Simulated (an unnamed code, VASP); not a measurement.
# HfS2: VASP beside the unnamed code, part 2 of 2

Aim: how closely do two programs agree when they are given the same cell, functional and k mesh? The cell is taken from a series of VASP runs on this material, whose earlier steps may have relaxed, scaled or displaced it; both programs get it as it stands. Other levels of theory on this material are compared in a session of their own.

VASP 6.6.1 and the unnamed code.

So far. Step 2 (VASP: band structure, PBE, spin-orbit coupling): The run ends at a pressure of 0.56 GPa, with forces up to 7.3e-4 eV/Å.

## (3) the unnamed code: band structure, PBE, spin-orbit coupling

Level of this step: the unnamed code beside VASP: Kohn-Sham DFT, plane waves, PBE, spin-orbit coupling (unnamed code).

The unnamed code runs on its fully relativistic PAW (standard-fr) files.

The same cell, functional, mesh and smearing now go to the unnamed code, which takes its cutoff from its data sets.

input.yaml reads:

```yaml
crystal:
  lattice:
    - [3.639664, 0.0, 0.0]
    - [-1.819832, 3.152042, 0.0]
    - [0.0, 0.0, 6.055562]
  atoms:
    - { symbol: Hf, position: [0.0, 0.0, 0.0] }
    - { symbol: S, position: [0.666667, 0.333333, 0.7618284402] }
    - { symbol: S, position: [0.333333, 0.666667, 0.2381715598] }
hamiltonian:
  xc: pbe
  pseudopotentials: { kind: paw_fr }
magnetization:
  noncollinear: true
  spin_orbit: true
kpoints:
  mp_grid: { grid: [8, 8, 6] }
  band_path:
    path:
      - [0.0, 0.0, 0.0]
      - [0.13333, 0.0, 0.0]
      - [0.3, 0.0, 0.0]
      - [0.46667, 0.0, 0.0]
      - [0.46667, 0.06667, 0.0]
      - [0.41111, 0.17778, 0.0]
      - [0.35556, 0.28889, 0.0]
      - [0.28889, 0.28889, 0.0]
      - [0.17778, 0.17778, 0.0]
      - [0.06667, 0.06667, 0.0]
      - [0.0, 0.0, 0.03333]
      - [0.0, 0.0, 0.2]
      - [0.0, 0.0, 0.36667]
      - [0.0, 0.0, 0.5]
      - [0.16667, 0.0, 0.5]
      - [0.3, 0.0, 0.5]
      - [0.46667, 0.0, 0.5]
      - [0.5, 0.0, 0.5]
      - [0.46667, 0.06667, 0.5]
      - [0.41111, 0.17778, 0.5]
      - [0.35556, 0.28889, 0.5]
      - [0.28889, 0.28889, 0.5]
      - [0.17778, 0.17778, 0.5]
      - [0.06667, 0.06667, 0.5]
      - [0.5, 0.0, 0.46667]
      - [0.5, 0.0, 0.3]
      - [0.5, 0.0, 0.13333]
      - [0.33333, 0.33333, 0.0]
      - [0.33333, 0.33333, 0.16667]
      - [0.33333, 0.33333, 0.33333]
      - [0.33333, 0.33333, 0.5]
    npoints: 1
scf:
  occupations: { method: gaussian, width: 0.02 }
  n_extra_bands: 14
output:
  forces: true
  stress: true
  eigenvalues: true
  write_density: true
  write_potential: true
  elf: true
  volumetric_format: npy
```

On the command line:

```console
$ dft run input.yaml --threads 2 --pin off --max-ram 4608MiB --backend cpu --events-out ev --progress --plain --runs-dir out
```

Numbers of over 12 decimals in the logs are rounded to 6 here.

The program printed:

```text
Warning: the atoms were moved onto the symmetric positions of the space group found under crystal.symmetry.tolerance 1.0e-5 (fractional; no operation is sought that the atoms, as they stand in a round, miss by more than twice it, and no atom is moved by as much as it), and the run uses the moved positions. Before a round's move an operation carried an atom to 3.64e-6 Å from where it should land, the largest such dist [...]
scf.n_extra_bands = 14 over 38 filled bands (N_el = 38.0): the run solves 52 bands
Engine: dft, aarch64-unknown-linux-gnu
Pseudopotentials: kind: paw_fr
Pseudopotential: Hf, paw_fr, valence charge 26, recommended cutoff 420 eV (normal), Hf.paw#standard-fr
Pseudopotential: S, paw_fr, valence charge 6, recommended cutoff 420 eV (normal), S.paw#standard-fr
Functional definition: PBE
  parameter kappa = 0.804
  parameter beta = 0.066725
  exchange = pbe_x(kappa = kappa, mu = beta*pi^2/3)
  correlation = pbe_c(beta = beta)
non-collinear run that drives no moment, with spin-orbit: no starting moment large enough to seed its density (crystal.atoms[].spin), no starting occupations that ask for one, no magnetisation constraint and no magnetic field, so the semilocal B_xc is pinned to zero
Crystal: 3 atoms, lattice volume = 69.472 Å³
Basis set: ecut = 420 eV, 1317 PW (Γ), exchange–correlation on 50×50×90 points (8 copies of the dense FFT grid, shifted against one another)
Bands: 52, of which v1, the nominal top of the filled ones, is band 38 counted from 1 (37 counted from 0)
Symmetry: 12 space group operations + 12 with time reversal
Magnetic group: BNS 164.86 (UNI 1316), of the structure as read, at distance tolerance 4.1e-5 Å
k-points: 50 of 384
Projection manifold: j_resolved (fully-relativistic pseudo-atomic orbitals)
Non-local potential: Hf, projectors of the file, l = 0: 3, l = 1: 4, l = 2: 4, l = 3: 6
Non-local potential: S, projectors of the file, l = 0: 2, l = 1: 4, l = 2: 4
PAW form: soft (Blöchl's): semilocal exchange-correlation on the pseudo side does not see the compensation charge
PAW one-centre angular grid: Hf, 590 points (default); XC on 64 Gauss nodes
PAW one-centre angular grid: S, 110 points (default); XC on 64 Gauss nodes
Initial density: superposition of atomic densities (chi_scale 0.1, normalization cell, long waves kept (reshape's long-wave potential 0.09 eV rms))
Initial wavefunctions: pseudopotential atomic-orbital guess
Functional: x = pbe(κ = 0.804, μ = 0.219515), c = pbe(β = 0.066725)
SCF iter   1: F=—  HF=-17550.385616 eV  |F-HF|=—  |Δ(HF+E_count)|=         —  Δρ=5.81e-2  dr2=7.41e0  dr2_m=0.00e0 (ungated)  ethr=3.10e-3  |M|=0.00e0 ∫|m|=0.00e0 μB  |m|>n=0.0e0 m-floor=0.0e0 τ_xc=0.0e0  β_m=0.30  ⟨swp⟩=6.2  Hψ=5620  notcnv=0  defer=98
preconditioner: auto → Resta (q_TF=auto, 2.467 Å⁻¹)  ε∞=4.1  [insulator: Δε(μ)=0.547 eV  Ē_g=13.801 eV  σ=0.020 eV  W_gap=1.00  n_scr=22 (ndim 8)  ℏωp=24.4 eV  f_vac=0.050  D(μ)=0.00/eV (n_scr^D=0)  ε∞_Penn≈4.1]
spin=Noncollinear: Resta preconditioning applied to the charge; magnetization (m_x, m_y, m_z) channels mix plain (no charge-response kernel on spin).
SCF iter   2: F=—  HF=-17549.230112 eV  |F-HF|=—  |Δ(HF+E_count)|=    1.16e0  Δρ=3.19e-2  dr2=1.77e0  dr2_m=0.00e0 (ungated)  ethr=3.10e-3  |M|=0.00e0 ∫|m|=0.00e0 μB  |m|>n=0.0e0 m-floor=0.0e0 τ_xc=0.0e0  β_m=0.42  ⟨swp⟩=3.6  Hψ=2342  notcnv=0  defer=404
SCF iter   3: F=—  HF=-17548.846815 eV  |F-HF|=—  |Δ(HF+E_count)|=   3.83e-1  Δρ=1.34e-2  dr2=1.74e-1  dr2_m=0.00e0 (ungated)  ethr=3.10e-3  |M|=0.00e0 ∫|m|=0.00e0 μB  |m|>n=0.0e0 m-floor=0.0e0 τ_xc=0.0e0  β_m=0.51  ⟨swp⟩=2.0  Hψ=1546  notcnv=0  defer=404
SCF iter   4: F=—  HF=-17548.823124 eV  |F-HF|=—  |Δ(HF+E_count)|=   2.37e-2  Δρ=5.56e-3  dr2=2.07e-2  dr2_m=0.00e0 (ungated)  ethr=4.58e-4  |M|=0.00e0 ∫|m|=0.00e0 μB  |m|>n=0.0e0 m-floor=0.0e0 τ_xc=0.0e0  β_m=0.57  ⟨swp⟩=2.7  Hψ=2436  notcnv=0  defer=400
SCF iter   5: F=—  HF=-17548.825660 eV  |F-HF|=—  |Δ(HF+E_count)|=   2.54e-3  Δρ=1.84e-3  dr2=2.37e-3  dr2_m=0.00e0 (ungated)  ethr=5.44e-5  |M|=0.00e0 ∫|m|=0.00e0 μB  |m|>n=0.0e0 m-floor=0.0e0 τ_xc=0.0e0  β_m=0.69  ⟨swp⟩=2.0  Hψ=2011  notcnv=0  defer=400
SCF iter   6: F=—  HF=-17548.827267 eV  |F-HF|=—  |Δ(HF+E_count)|=   1.61e-3  Δρ=5.04e-4  dr2=2.41e-4  dr2_m=0.00e0 (ungated)  ethr=6.24e-6  |M|=0.00e0 ∫|m|=0.00e0 μB  |m|>n=0.0e0 m-floor=0.0e0 τ_xc=0.0e0  β_m=0.80  ⟨swp⟩=2.0  Hψ=1861  notcnv=0  defer=400
SCF iter   7: F=—  HF=-17548.827556 eV  |F-HF|=—  |Δ(HF+E_count)|=   2.89e-4  Δρ=1.70e-4  dr2=3.17e-5  dr2_m=0.00e0 (ungated)  ethr=6.34e-7  |M|=0.00e0 ∫|m|=0.00e0 μB  |m|>n=0.0e0 m-floor=0.0e0 τ_xc=0.0e0  β_m=0.90  ⟨swp⟩=2.0  Hψ=2050  notcnv=0  defer=400
SCF iter   8: F=—  HF=-17548.827617 eV  |F-HF|=—  |Δ(HF+E_count)|=   6.11e-5  Δρ=2.94e-5  dr2=7.00e-7  dr2_m=0.00e0 (ungated)  ethr=8.34e-8  |M|=0.00e0 ∫|m|=0.00e0 μB  |m|>n=0.0e0 m-floor=0.0e0 τ_xc=0.0e0  β_m=0.95  ⟨swp⟩=2.0  Hψ=1892  notcnv=0  defer=400
SCF iter   9: F=-17548.827620 eV  HF=-17548.827619 eV  |F-HF|=1.47e-7  |Δ(HF+E_count)|=   2.45e-6  Δρ=8.15e-6  dr2=6.02e-8  dr2_m=0.00e0 (ungated)  ethr=2.63e-10  |M|=0.00e0 ∫|m|=0.00e0 μB  |m|>n=0.0e0 m-floor=0.0e0 τ_xc=0.0e0  ⟨swp⟩=16.9  Hψ=10724  notcnv=0
SCF 1 converged in 9 iterations: F = -17548.827620 eV  dr2 = 6.02e-8
  greatest PAW one-centre occupation: 0.999 electrons in one spin orbital (limit 2), on the Hf atom at site 0 (counted from 0), in its partial waves of l = 0
NSCF: frozen V_eff on 31 k-points
SCF converged after 9 iterations
Magnetization: |M| = 0.0000 μB,  M = (+0.0000, +0.0000, +0.0000) μB
Absolute magnetization: 0.0000 μB (∫|m|)
  site 0: m = (+0.0000, +0.0000, +0.0000) μB, |m| = 0.0000 μB  (R = 1.05 Å)
  site 1: m = (+0.0000, +0.0000, +0.0000) μB, |m| = 0.0000 μB  (R = 1.05 Å)
  site 2: m = (+0.0000, +0.0000, +0.0000) μB, |m| = 0.0000 μB  (R = 1.05 Å)
Free energy (F): -17548.827620 eV
Harris-Foulkes:  -17548.827619 eV  (|F-HF|=1.47e-7)
Internal energy: -17548.827620 eV  (E = F + TS)
E sigma→0 (E₀):  -17548.827620 eV
Fermi energy:    9.027275 eV
--- Per-component energies (eV) ---
  E_band       = -229.892279
  E_kinetic    = 634.156643
  E_local      = -8441.870203  (includes V_loc(G=0)·N_el)
  E_nonlocal   = -1188.339913
  E_hartree    = 3895.409269
  E_xc         = -493.599164
  E_vxc        = -440.486682  (∫ρ·V_xc dr)
  E_paw        = -8145.748789  (= ΣΔE_a)
  E_vpaw       = 1415.826690  (= ΣTr[D̂ρ^β])
  E_aug_tail   = 0.000002  (compensation charges beyond the density's cutoff)
  E_ewald      = -3808.835464
  E_smearing   = -0.000000  (= −TS)
  E_closure    = -0.000000  (closes the sum)
  Σ components = -17548.827620   (vs F -17548.827620, Δ=0.00e0)
--- Forces (eV/Å), atoms counted from 1 ---
  atom   1  Hf    -0.00000000    -0.00000000     0.00000000
  atom   2  S      0.00000000    -0.00000000    -0.04667808
  atom   3  S     -0.00000000     0.00000000     0.04667808
  max |Σ_I F_I| component: 1.85e-17 eV/Å
--- Stress (GPa, compression-positive) ---
        0.824285       0.000000       0.000000
        0.000000       0.824285      -0.000000
        0.000000      -0.000000       1.368888
  P = ⅓ Tr σ = 1.0058 GPa (10.058 kbar)
--- Band table (eV; the first three rows and the last of 50) ---
  k-point 0: bands = [... 34 lower, 8.4302, 8.4302, 8.4712, 8.4712, 10.4218, 10.4218, 10.4662, 10.4662, ... 10 higher]
  k-point 1: bands = [... 34 lower, 8.3197, 8.3197, 8.4469, 8.4469, 10.4227, 10.4227, 10.4582, 10.4582, ... 10 higher]
  k-point 2: bands = [... 34 lower, 8.2635, 8.2635, 8.3989, 8.3989, 10.4156, 10.4156, 10.4422, 10.4422, ... 10 higher]
  k-point 49: bands = [... 34 lower, 6.5962, 6.5962, 6.9259, 6.9259, 10.9140, 10.9140, 11.8737, 11.8737, ... 10 higher]
```

The job ended after 64 s (2 threads of Arm Neoverse N1, shared host; peak memory 0.64 GiB; 1.8 min of CPU time).

Reading the cycles: dr2 is the Hartree energy of the density residual (eV), the measure of convergence; HF is the Harris–Foulkes estimate of the energy, which meets the free energy F at convergence.

## (4) Comparison

Known differences besides the potentials themselves: spin-orbit coupling enters by fully relativistic files in the unnamed code and inside the spheres in VASP; the data sets hold 38 valence electrons in the unnamed code (fully relativistic PAW (standard-fr) files) and 22 in VASP; the cutoff is 420 eV in the unnamed code and 400 eV in VASP. Total energies have different zeros and are not compared.

The two programs side by side:

| quantity | unnamed code | VASP | difference |
| --- | --- | --- | --- |
| pressure (GPa) | 1.01 | 0.56 | +0.44 |
| gap over the path points (eV) | 1.113 | 1.113 | -0.001 |

Levels at points of the path, from each program's valence-band top (eV; 8 filled, then empty):

| k (reciprocal lattice) | unnamed code | VASP |
| --- | --- | --- |
| 0.000 0.000 0.000 | -2.73 -2.73 -0.20 -0.20 -0.04 -0.04 0.00 0.00 1.95 1.95 2.00 2.00 2.67 2.67 | -2.71 -2.71 -0.19 -0.19 -0.04 -0.04 0.00 0.00 1.95 1.95 1.99 1.99 2.66 2.66 |
| 0.133 0.000 0.000 | -2.65 -2.65 -1.20 -1.20 -0.51 -0.51 -0.05 -0.05 1.95 1.95 2.50 2.50 2.98 2.98 | -2.62 -2.62 -1.19 -1.19 -0.50 -0.50 -0.04 -0.04 1.95 1.95 2.50 2.50 2.97 2.97 |
| 0.300 0.000 0.000 | -2.97 -2.97 -2.44 -2.44 -1.16 -1.16 -0.75 -0.75 1.51 1.51 3.43 3.43 3.76 3.76 | -2.95 -2.95 -2.42 -2.42 -1.14 -1.14 -0.74 -0.74 1.51 1.51 3.42 3.42 3.75 3.75 |
| 0.467 0.000 0.000 | -2.48 -2.48 -2.44 -2.44 -1.78 -1.78 -1.24 -1.24 1.26 1.26 3.90 3.90 4.18 4.18 | -2.46 -2.46 -2.42 -2.42 -1.76 -1.76 -1.22 -1.22 1.26 1.26 3.88 3.88 4.16 4.16 |
| 0.467 0.067 0.000 | -2.44 -2.44 -2.39 -2.39 -1.79 -1.79 -1.46 -1.46 1.47 1.47 3.85 3.85 4.13 4.13 | -2.42 -2.42 -2.37 -2.37 -1.77 -1.77 -1.45 -1.45 1.47 1.47 3.84 3.84 4.11 4.11 |
| 0.411 0.178 0.000 | -2.58 -2.58 -2.26 -2.26 -2.16 -2.16 -1.61 -1.61 2.20 2.20 3.63 3.63 3.92 3.92 | -2.55 -2.55 -2.24 -2.24 -2.15 -2.15 -1.59 -1.59 2.19 2.19 3.62 3.62 3.91 3.91 |
| 0.356 0.289 0.000 | -3.32 -3.32 -2.14 -2.14 -2.07 -2.07 -1.64 -1.64 2.58 2.58 3.54 3.54 3.83 3.83 | -3.30 -3.30 -2.12 -2.12 -2.07 -2.07 -1.61 -1.61 2.58 2.58 3.53 3.53 3.82 3.82 |
| 0.289 0.289 0.000 | -3.17 -3.17 -2.24 -2.24 -2.11 -2.11 -1.54 -1.54 2.58 2.58 3.44 3.44 3.87 3.87 | -3.15 -3.15 -2.22 -2.22 -2.10 -2.10 -1.51 -1.51 2.58 2.58 3.44 3.44 3.86 3.86 |
| 0.178 0.178 0.000 | -3.09 -3.09 -2.38 -2.38 -1.74 -1.74 -0.65 -0.65 2.24 2.24 2.83 2.83 4.07 4.07 | -3.07 -3.07 -2.35 -2.35 -1.73 -1.73 -0.63 -0.63 2.23 2.23 2.83 2.83 4.05 4.05 |
| 0.067 0.067 0.000 | -2.67 -2.67 -0.94 -0.94 -0.47 -0.47 -0.04 -0.04 2.14 2.14 2.23 2.23 2.93 2.93 | -2.65 -2.65 -0.94 -0.94 -0.46 -0.46 -0.04 -0.04 2.14 2.14 2.22 2.22 2.92 2.92 |

At this near-relaxed geometry the largest component of a force difference is 47 meV/Å. Among the levels compared at these points, filled levels agree within 40 meV and empty ones within 20 meV.

## (5) What the set-up changes

Further runs change the set-up of one program: the unnamed code's method, potentials or start, or VASP's data sets, cutoff or form of LDA. The table gives the unnamed code less VASP for each quantity, since a change that brings one quantity closer may part another.

| run | r.m.s. force difference (meV/Å) | pressure (GPa) | gap over the path points (eV) |
| --- | --- | --- | --- |
| as above | 22 | 0.44 | -7.0e-4 |
| unnamed code's larger PAW set (cutoff 620 eV) | 26 | 0.49 | -0.0015 |
| norm-conserving potentials (cutoff 789 eV) | 18 | 0.42 | 0.026 |

Wall times of the further runs, in the table's order: the unnamed code 2.4 min and the unnamed code 87 s, on 2 threads of Arm Neoverse N1, shared host.

## (6) What came out

- r.m.s. force difference (band structure, PBE, spin-orbit coupling): 22 meV/Å

**Reading.** The r.m.s. force difference is 22 meV/Å (band structure, PBE, spin-orbit coupling), beyond the 12 meV/Å picked in this series as the mark of a large difference. Band structure, PBE, spin-orbit coupling, the unnamed code's larger PAW set (cutoff 620 eV): the difference in gap over the path points goes from -7.0e-4 to -0.0015 eV. Band structure, PBE, spin-orbit coupling, norm-conserving potentials (cutoff 789 eV): the difference in gap over the path points goes from -7.0e-4 to 0.026 eV. 12 further runs of this series are not shown here. How closely two codes agree says nothing of how well the functional describes the real material.

[Lines on the potential files, build, host, timing and source positions are cut from VASP's logs without a mark.]

[Logs are printed without paths, hosts, clocks, repeated set-up lines and the standing remarks that a program may print on its own settings, such as how far it seeks lower states.]

[Hosts, paths, dates, database ids (printed as entryN), source tags and the programs' standing remarks are cut or masked in the printed files.]
